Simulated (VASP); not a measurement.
# Fe2B (I4/mcm) in VASP: further runs

Fe2B is run at these levels: PBEsol; tasks: single point.

Everything below comes from runs of VASP 6.6.1. Logs are shortened: lines on timing, memory, paths and dates and some standing lists are left out, and cuts for length are marked.

**1. The cell of the first run**

It takes space group I4/mcm (No. 140, tetragonal). Conventional cell: a = 4.983 Å, b = 4.983 Å, c = 4.156 Å, α = 90.00°, β = 90.00°, γ = 90.00°. Within 2.8 Å of Fe (site symmetry m2m) lie 4 B at 2.13 Å and 11 Fe at 2.33 to 2.65 Å. Within 2.8 Å of B (site symmetry 422) lie 2 B at 2.08 Å and 8 Fe at 2.13 Å.

**2. Single point, PBEsol, collinear spin, ferromagnetic start**

Input file INCAR:

```
SYSTEM = Fe2B
ALGO = Normal
EDIFF = 1E-6
ENCUT = 520
GGA = PS
ISIF = 2
ISMEAR = 0
ISPIN = 2
LASPH = .TRUE.
LCHARG = .TRUE.
LELF = .TRUE.
LMAXMIX = 4
LORBIT = 11
LREAL = .FALSE.
LVHAR = .TRUE.
LWAVE = .FALSE.
MAGMOM = 1.81 1.81 1.81 1.81 0 0
NBANDS = 32
NELM = 150
PREC = Accurate
SIGMA = 0.1
```

Input file KPOINTS:

```
k-points
0
G
  12 12 12
  0 0 0
```

Input file POSCAR:

```
Fe2B
1.0
   -2.4914196145      2.4914196145      2.0781985614
    2.4914196145     -2.4914196145      2.0781985614
    2.4914196145      2.4914196145     -2.0781985614
Fe B
4 2
Direct
    0.1654242134      0.6654242134      0.8308484269
    0.3345757866      0.1654242134      0.5000000000
    0.8345757866      0.3345757866      0.1691515731
    0.6654242134      0.8345757866      0.5000000000
    0.7500000000      0.7500000000      0.0000000000
    0.2500000000      0.2500000000      0.0000000000
```

Potentials or basis: VASP PAW PBE potentials, release 64 (Fe, B).

Run with:

```console
cat potpaw_PBE.64/Fe/POTCAR potpaw_PBE.64/B/POTCAR > POTCAR
mpirun -np 1 vasp_std > vasp.out
```

OUTCAR:

```text
SYSTEM = Fe2B
   EDIFF = 1E-6
   ENCUT = 520
   GGA = PS
   ISIF = 2
   ISMEAR = 0
   ISPIN = 2
   LASPH = .TRUE.
   LORBIT = 11
   LREAL = .FALSE.
   NELM = 150
   PREC = Accurate

 ion  position               nearest neighbor table
   1  0.165  0.665  0.831-   5 2.13   6 2.13   5 2.13   6 2.13   3 2.33   3 2.40   3 2.40   2 2.63
                             4 2.63   2 2.63   4 2.63   2 2.65   4 2.65   4 2.65   2 2.65
   2  0.335  0.165  0.500-   5 2.13   6 2.13   6 2.13   5 2.13   4 2.33   4 2.40   4 2.40   3 2.63
                             1 2.63   1 2.63   3 2.63   1 2.65   3 2.65   1 2.65   3 2.65
   3  0.835  0.335  0.169-   5 2.13   6 2.13   5 2.13   6 2.13   1 2.33   1 2.40   1 2.40   2 2.63
                             4 2.63   4 2.63   2 2.63   2 2.65   4 2.65   2 2.65   4 2.65
   4  0.665  0.835  0.500-   6 2.13   5 2.13   5 2.13   6 2.13   2 2.33   2 2.40   2 2.40   3 2.63
                             1 2.63   1 2.63   3 2.63   1 2.65   3 2.65   3 2.65   1 2.65
   5  0.750  0.750  0.000-   6 2.08   6 2.08   1 2.13   3 2.13   2 2.13   4 2.13   2 2.13   4 2.13
                             1 2.13   3 2.13
   6  0.250  0.250  0.000-   5 2.08   5 2.08   1 2.13   3 2.13   2 2.13   2 2.13   4 2.13   4 2.13
                             3 2.13   1 2.13

  LATTYP: Found a body centered tetragonal cell.
 ALAT       =     4.9828392290
 C/A-ratio  =     0.8341423297

  Lattice vectors:

 A1 = (  -2.4914196145,   2.4914196145,   2.0781985614)
 A2 = (   2.4914196145,  -2.4914196145,   2.0781985614)
 A3 = (   2.4914196145,   2.4914196145,  -2.0781985614)

Analysis of symmetry for initial positions (statically):
=====================================================================
 Subroutine PRICEL returns:
 Original cell was already a primitive cell.

 Routine SETGRP: Setting up the symmetry group for a
 body centered tetragonal supercell.

 Subroutine GETGRP returns: Found 16 space group operations
 (whereof  8 operations were pure point group operations)
 out of a pool of 16 trial point group operations.

The static configuration has the point symmetry C_4h.
 The point group associated with its full space group is D_4h.

Analysis of symmetry for dynamics (positions and initial velocities):
=====================================================================
 Subroutine PRICEL returns:
 Original cell was already a primitive cell.

 Routine SETGRP: Setting up the symmetry group for a
 body centered tetragonal supercell.

 Subroutine GETGRP returns: Found 16 space group operations
 (whereof  8 operations were pure point group operations)
 out of a pool of 16 trial point group operations.

The dynamic configuration has the point symmetry C_4h.
 The point group associated with its full space group is D_4h.

Analysis of structural, dynamic, and magnetic symmetry:
=====================================================================
 Subroutine PRICEL returns:
 Original cell was already a primitive cell.

 Routine SETGRP: Setting up the symmetry group for a
 body centered tetragonal supercell.

 Subroutine GETGRP returns: Found 16 space group operations
 (whereof  8 operations were pure point group operations)
 out of a pool of 16 trial point group operations.

The overall configuration has the point symmetry C_4h.
 The point group associated with its full space group is D_4h.

 Subroutine INISYM returns: Found 16 space group operations
 (whereof  8 operations are pure point group operations),
 and found     1 'primitive' translations

----------------------------------------------------------------------------------------

                                     Primitive cell

  volume of cell :      51.5989

  direct lattice vectors                    reciprocal lattice vectors
    -2.491419614  2.491419614  2.078198561     0.000000000  0.200688795  0.240592987
     2.491419614 -2.491419614  2.078198561     0.200688795  0.000000000  0.240592987
     2.491419614  2.491419614 -2.078198561     0.200688795  0.200688795  0.000000000

  length of vectors
     4.090629860  4.090629860  4.090629860     0.313306524  0.313306524  0.283816816

  position of ions in fractional coordinates (direct lattice)
     0.165424213  0.665424213  0.830848427
     0.334575787  0.165424213  0.500000000
     0.834575787  0.334575787  0.169151573
     0.665424213  0.834575787  0.500000000
     0.750000000  0.750000000  0.000000000
     0.250000000  0.250000000  0.000000000

  ion indices of the primitive-cell ions
[... 63 lines left out ...]
   total plane-waves  NPLWV =  27000
   dimension x,y,z NGX =    30 NGY =   30 NGZ =   30
   dimension x,y,z NGXF=    60 NGYF=   60 NGZF=   60
   ions per type =               4   2
   NGX,Y,Z   is equivalent  to a cutoff of  12.19, 12.19, 12.19 a.u.
   NGXF,Y,Z  is equivalent  to a cutoff of  24.38, 24.38, 24.38 a.u.
 SYSTEM =  Fe2B
   PREC   = accura    normal or accurate (medium, high low for compatibility)
   ISTART =      0    job   : 0-new  1-cont  2-samecut
   ICHARG =      2    charge: 1-file 2-atom 10-const
   ISPIN  =      2    spin polarized calculation?
   LNONCOLLINEAR =      F non collinear calculations
   LSORBIT =      F    spin-orbit coupling
   LASPH  =      T    aspherical Exc in radial PAW
   ENCUT  =  520.0 eV  38.22 Ry    6.18 a.u.   7.61  7.61  7.61*2*pi/ulx,y,z
   NELM   =    150;   NELMIN=  2; NELMDL= -5     # of ELM steps
   EDIFF  = 0.1E-05   stopping-criterion for ELM
   LREAL  =      F    real-space projection
   EDIFFG = 0.1E-04   stopping-criterion for IOM
   NSW    =      0    number of steps for IOM
   IBRION =     -1    ionic relax: 0-MD 1-quasi-New 2-CG
   NFREE  =      0    steps in history (QN), initial steepest desc. (CG)
   ISIF   =      2    stress and relaxation
   ISYM   =      2    0-nonsym 1-usesym 2-fastsym
   POTIM  = 0.5000    time-step for ionic-motion
   TEBEG  =    0.0;   TEEND  =   0.0 temperature during run
   PSTRESS=    0.0 pullay stress
   NELECT =      38.0000    total number of electrons
   NUPDOWN=      -1.0000    fix difference up-down
   EMIN   =  10.00;   EMAX   =-10.00  energy-range for DOS
   EFERMI =   0.00;   METHOD = LEGACY
   ISMEAR =     0;   SIGMA  =   0.10  broadening in eV -4-tet -1-fermi 0-gaus
   EFERMI_NEDOS =   21; number of points for ismear=-14 and -15
   IALGO  =     38    algorithm
   IMIX   =      4    mixing-type and parameters
     AMIX     =   0.40;   BMIX     =  1.00
     AMIX_MAG =   1.60;   BMIX_MAG =  1.00
  volume/ion in A,a.u.               =       8.60        58.03
  Fermi-wavevector in a.u.,A,eV,Ry     =   1.478390  2.793753 29.737408  2.185638
  Thomas-Fermi vector in A             =   2.592677
   LORBIT       =     11    0 simple, 1 ext, 2 COOP (PROOUT), +10 PAW based schemes
   GGA     = PS    functional components
   LHFCALC =     F    Hartree Fock is set to
   AEXX    =    0.0000 exact exchange contribution
   IVDW    =     0    specifies the selected vdW correction
   LEPSILON=     F    determine dielectric tensor
   LRPA    =     F    only Hartree local field effects (RPA)
 spin polarized calculation
 Gauss-broadening in eV      SIGMA  =   0.10
  energy-cutoff  :      520.00
  volume of cell :       51.60
 maximum number of plane-waves:      1408
   NGX = 15   NGY = 15   NGZ = 15

 number of electron      38.0000015 magnetization       6.5115863

 Free energy of the ion-electron system (eV)
  ---------------------------------------------------
  ext. energy  EPLUGINS =         0.00000000
  ---------------------------------------------------
  free energy    TOTEN  =       -52.01864290 eV

  energy without entropy =      -51.99315882  energy(sigma->0) =      -52.00590086

 E-fermi :   7.5588     XC(G=0): -13.8099

 val. band max:        7.5572704229   @ k =  -0.3333   0.5000   0.3333
 cond. band min:       7.5608494783   @ k =   0.2500   0.1667   0.1667
 fundamental gap:      0.0035790554
 Fermi energy:         7.5588375517

 spin component 1

 k-point     1 :       0.0000    0.0000    0.0000
  band No.  band energies     occupation
      1      -4.9625      1.00000
      2       0.7186      1.00000
      3       2.3533      1.00000
      4       2.4251      1.00000
      5       2.7741      1.00000
      6       2.7741      1.00000
[... 805 lines left out ...]
     30      16.5714      0.00000
     31      17.5551      0.00000

 [... further k-points ...]

 spin component 2

 k-point     1 :       0.0000    0.0000    0.0000
  band No.  band energies     occupation
      1      -4.9140      1.00000
      2       1.3856      1.00000
      3       2.5364      1.00000
      4       3.1640      1.00000
      5       3.3550      1.00000
      6       3.3550      1.00000
[... 805 lines left out ...]
     30      16.9973      0.00000
     31      17.7810      0.00000

 [... further k-points ...]

 [bands above 31 left out]

------------------------ aborting loop because EDIFF is reached ----------------------------------------

  FORCE on cell =-STRESS in cart. coord.  units (eV):
  Direction    XX          YY          ZZ          XY          YZ          ZX
  --------------------------------------------------------------------------------------
  -------------------------------------------------------------------------------------
  Total        0.1771462      0.1771462      0.1649983      0.0000000      0.0000000      0.0000000
  in kB        5.5004940      5.5004940      5.1232945      0.0000000      0.0000000      0.0000000
  external PRESSURE =       5.3747608 kB  Pullay stress =       0.0000000 kB

 VOLUME and BASIS-vectors are now :
 -----------------------------------------------------------------------------
  energy-cutoff  :      520.00
  volume of cell :       51.60
      direct lattice vectors                 reciprocal lattice vectors
    -2.491419614  2.491419614  2.078198561     0.000000000  0.200688795  0.240592987
     2.491419614 -2.491419614  2.078198561     0.200688795  0.000000000  0.240592987
     2.491419614  2.491419614 -2.078198561     0.200688795  0.200688795  0.000000000

 POSITION                                       TOTAL-FORCE (eV/Angst)
 -----------------------------------------------------------------------------------
      3.31570      0.82428     -0.00000        -0.026290     -0.026290      0.000000
      0.82428      1.66714      0.00000        -0.026290      0.026290      0.000000
     -0.82428      1.66714      2.07820         0.026290      0.026290     -0.000000
      1.66714      0.82428      2.07820         0.026290     -0.026290      0.000000
      0.00000      0.00000      3.11730         0.000000      0.000000      0.000000
      0.00000      0.00000      1.03910         0.000000      0.000000      0.000000
 -----------------------------------------------------------------------------------
    total drift:                                0.000000      0.000000     -0.000000

  FREE ENERGIE OF THE ION-ELECTRON SYSTEM (eV)
  ---------------------------------------------------
  free  energy   TOTEN  =       -52.0186428976 eV

  energy  without entropy=      -51.9931588229  energy(sigma->0) =      -52.00590086

 total charge

# of ion       s       p       d       tot
------------------------------------------
    1        0.496   0.713   6.411   7.620
    2        0.496   0.713   6.411   7.620
    3        0.496   0.713   6.411   7.620
    4        0.496   0.713   6.411   7.620
    5        0.686   1.175   0.000   1.862
    6        0.686   1.175   0.000   1.862
--------------------------------------------------
tot          3.358   5.202  25.643  34.203

 magnetization (x)

# of ion       s       p       d       tot
------------------------------------------
    1       -0.004  -0.026   1.698   1.668
    2       -0.004  -0.026   1.698   1.668
    3       -0.004  -0.026   1.698   1.668
    4       -0.004  -0.026   1.698   1.668
    5       -0.022  -0.079   0.000  -0.102
    6       -0.022  -0.079   0.000  -0.102
--------------------------------------------------
tot         -0.060  -0.262   6.792   6.470
```

Wall time 9.6 min (1 thread of Oxide Virtual Turin-like, shared host); peak memory 0.43 GiB.

What came out:

```
Free energy                                           : -52.0186 eV
Pressure                                              : 0.5 GPa
Largest force                                         : 0.037 eV/Å
Net moment                                            : 6.51 μB per cell
Site moments                                          : Fe +1.67; B -0.10 μB
Valence electrons inside the program's atomic spheres : Fe 7.62; B 1.86
```

Forces on the atoms (eV/Å):
```
Fe  -0.026 -0.026  0.000
Fe  -0.026  0.026  0.000
Fe   0.026  0.026  0.000
Fe   0.026 -0.026  0.000
B    0.000  0.000  0.000
B    0.000  0.000  0.000
```

Levels at points of the mesh, in eV from the Fermi level:
Spin up:
| k point | band 19 | band 20 | band 21 | band 22 | band 23 | band 24 | band 25 | band 26 |
| --- | --- | --- | --- | --- | --- | --- | --- | --- |
| (0.00, 0.00, 0.00) | -0.85 | -0.85 | -0.39 | 0.72 | 1.84 | 1.84 | 3.35 | 3.35 |
| (0.50, 0.00, 0.00) | -0.75 | -0.75 | -0.51 | -0.51 | -0.13 | -0.13 | 2.38 | 2.38 |
| (0.50, 0.50, 0.00) | -0.94 | -0.49 | -0.30 | -0.17 | 0.92 | 1.52 | 1.91 | 2.92 |
| (0.50, 0.50, 0.50) | -1.10 | -0.51 | -0.51 | -0.16 | -0.05 | 0.04 | 0.04 | 1.88 |
Spin down:
| k point | band 13 | band 14 | band 15 | band 16 | band 17 | band 18 | band 19 | band 20 |
| --- | --- | --- | --- | --- | --- | --- | --- | --- |
| (0.00, 0.00, 0.00) | -0.92 | -0.57 | -0.40 | 0.00 | 0.00 | 0.41 | 0.80 | 0.80 |
| (0.50, 0.00, 0.00) | -1.56 | -1.56 | -0.08 | -0.08 | 0.73 | 0.73 | 0.96 | 0.96 |
| (0.50, 0.50, 0.00) | -0.75 | -0.67 | -0.62 | -0.12 | 0.02 | 0.24 | 0.94 | 1.32 |
| (0.50, 0.50, 0.50) | -1.40 | -1.40 | -0.65 | -0.31 | 0.04 | 0.04 | 0.70 | 1.28 |

Caveat: the PAW data sets were made with another functional, which shifts forces and pressure a little.

**3. Single point, PBEsol, collinear spin, ferromagnetic start (8.86 Å³/atom)**

This run uses another cell than the first one, of 8.86 Å³/atom.

Input file INCAR:

```
SYSTEM = Fe2B
ALGO     = Normal         ! electronic algorithm
EDIFF    = 1E-6           ! SCF threshold, eV
ENCUT    = 520            ! plane-wave cutoff, eV
GGA      = PS             ! functional
ISIF     = 2              ! what is computed and relaxed
ISMEAR   = 0              ! smearing method
ISPIN    = 2              ! spin polarisation
LASPH    = .True.         ! aspherical terms in the spheres
LCHARG   = .True.         ! write CHGCAR
LELF     = .True.         ! ELF
LMAXMIX  = 4              ! l up to which the mixer works
LORBIT   = 11             ! projections on sites
LREAL    = .False.        ! projectors in reciprocal space
LVHAR    = .True.       
LWAVE    = .False.        ! write WAVECAR
MAGMOM   = 1.81 1.81 1.81 1.81 0 0 ! initial moments
NBANDS   = 32             ! bands
NELM     = 150            ! most SCF steps
PREC     = Accurate       ! precision mode
SIGMA    = 0.1            ! smearing width, eV
```

Input file KPOINTS:

```
k-points
0
Gamma
  12 12 12
  0 0 0
```

Input file POSCAR:

```
Fe2B
1.0
   -2.5136574690      2.5136574690      2.1028380613
    2.5136574690     -2.5136574690      2.1028380613
    2.5136574690      2.5136574690     -2.1028380613
Fe B
4 2
Direct
    0.1662359387      0.6662359387      0.8324718773
    0.3337640613      0.1662359387      0.5000000000
    0.8337640613      0.3337640613      0.1675281227
    0.6662359387      0.8337640613      0.5000000000
    0.7500000000      0.7500000000      0.0000000000
    0.2500000000      0.2500000000      0.0000000000
```

Potentials or basis: VASP PAW PBE potentials, release 64 (Fe, B).

Run with:

```console
cat potpaw_PBE.64/Fe/POTCAR potpaw_PBE.64/B/POTCAR > POTCAR
mpirun -np 1 vasp_std > vasp.out
```

Wall time 8.1 min (1 thread of Oxide Virtual Turin-like, shared host); peak memory 0.45 GiB.

The run converged. Its results:

```
Free energy                                           : -51.9900 eV
Pressure                                              : -6.3 GPa
Largest force                                         : 0.034 eV/Å
Net moment                                            : 6.96 μB per cell
Site moments                                          : Fe +1.79; B -0.11 μB
Valence electrons inside the program's atomic spheres : Fe 7.54; B 1.83
```

Forces in eV/Å, atoms in the order of the input:
```
Fe  -0.024 -0.024  0.000
Fe  -0.024  0.024  0.000
Fe   0.024  0.024  0.000
Fe   0.024 -0.024  0.000
B    0.000  0.000  0.000
B    0.000  0.000  0.000
```

Stress tensor (GPa, compression positive):
```
-6.35  0.00  0.00
 0.00 -6.35  0.00
 0.00  0.00 -6.26
```

Levels at points of the mesh, in eV from the Fermi level:
Spin up:
| k point | band 18 | band 19 | band 20 | band 21 | band 22 | band 23 | band 24 | band 25 | band 26 | band 27 |
| --- | --- | --- | --- | --- | --- | --- | --- | --- | --- | --- |
| (0.00, 0.00, 0.00) | -1.49 | -0.92 | -0.92 | -0.50 | 0.58 | 1.69 | 1.69 | 3.15 | 3.15 | 4.48 |
| (0.50, 0.00, 0.00) | -0.98 | -0.82 | -0.82 | -0.59 | -0.59 | -0.24 | -0.24 | 2.23 | 2.23 | 6.31 |
| (0.50, 0.50, 0.00) | -1.51 | -1.04 | -0.58 | -0.43 | -0.27 | 0.81 | 1.41 | 1.79 | 2.66 | 5.26 |
| (0.50, 0.50, 0.50) | -1.58 | -1.20 | -0.62 | -0.62 | -0.26 | -0.17 | -0.04 | -0.04 | 1.74 | 6.62 |
Spin down:
```tsv
k point	band 13	band 14	band 15	band 16	band 17	band 18
(0.00, 0.00, 0.00)	-0.83	-0.51	-0.30	0.10	0.10	0.45
(0.50, 0.00, 0.00)	-1.47	-1.47	0.00	0.00	0.78	0.78
(0.50, 0.50, 0.00)	-0.65	-0.56	-0.53	-0.05	0.07	0.28
(0.50, 0.50, 0.50)	-1.30	-1.29	-0.57	-0.20	0.10	0.10
```

Caveat: the cell stands under tension; the PAW data sets were made with another functional, which shifts forces and pressure a little.

(Part 1 of 2 ends here.)
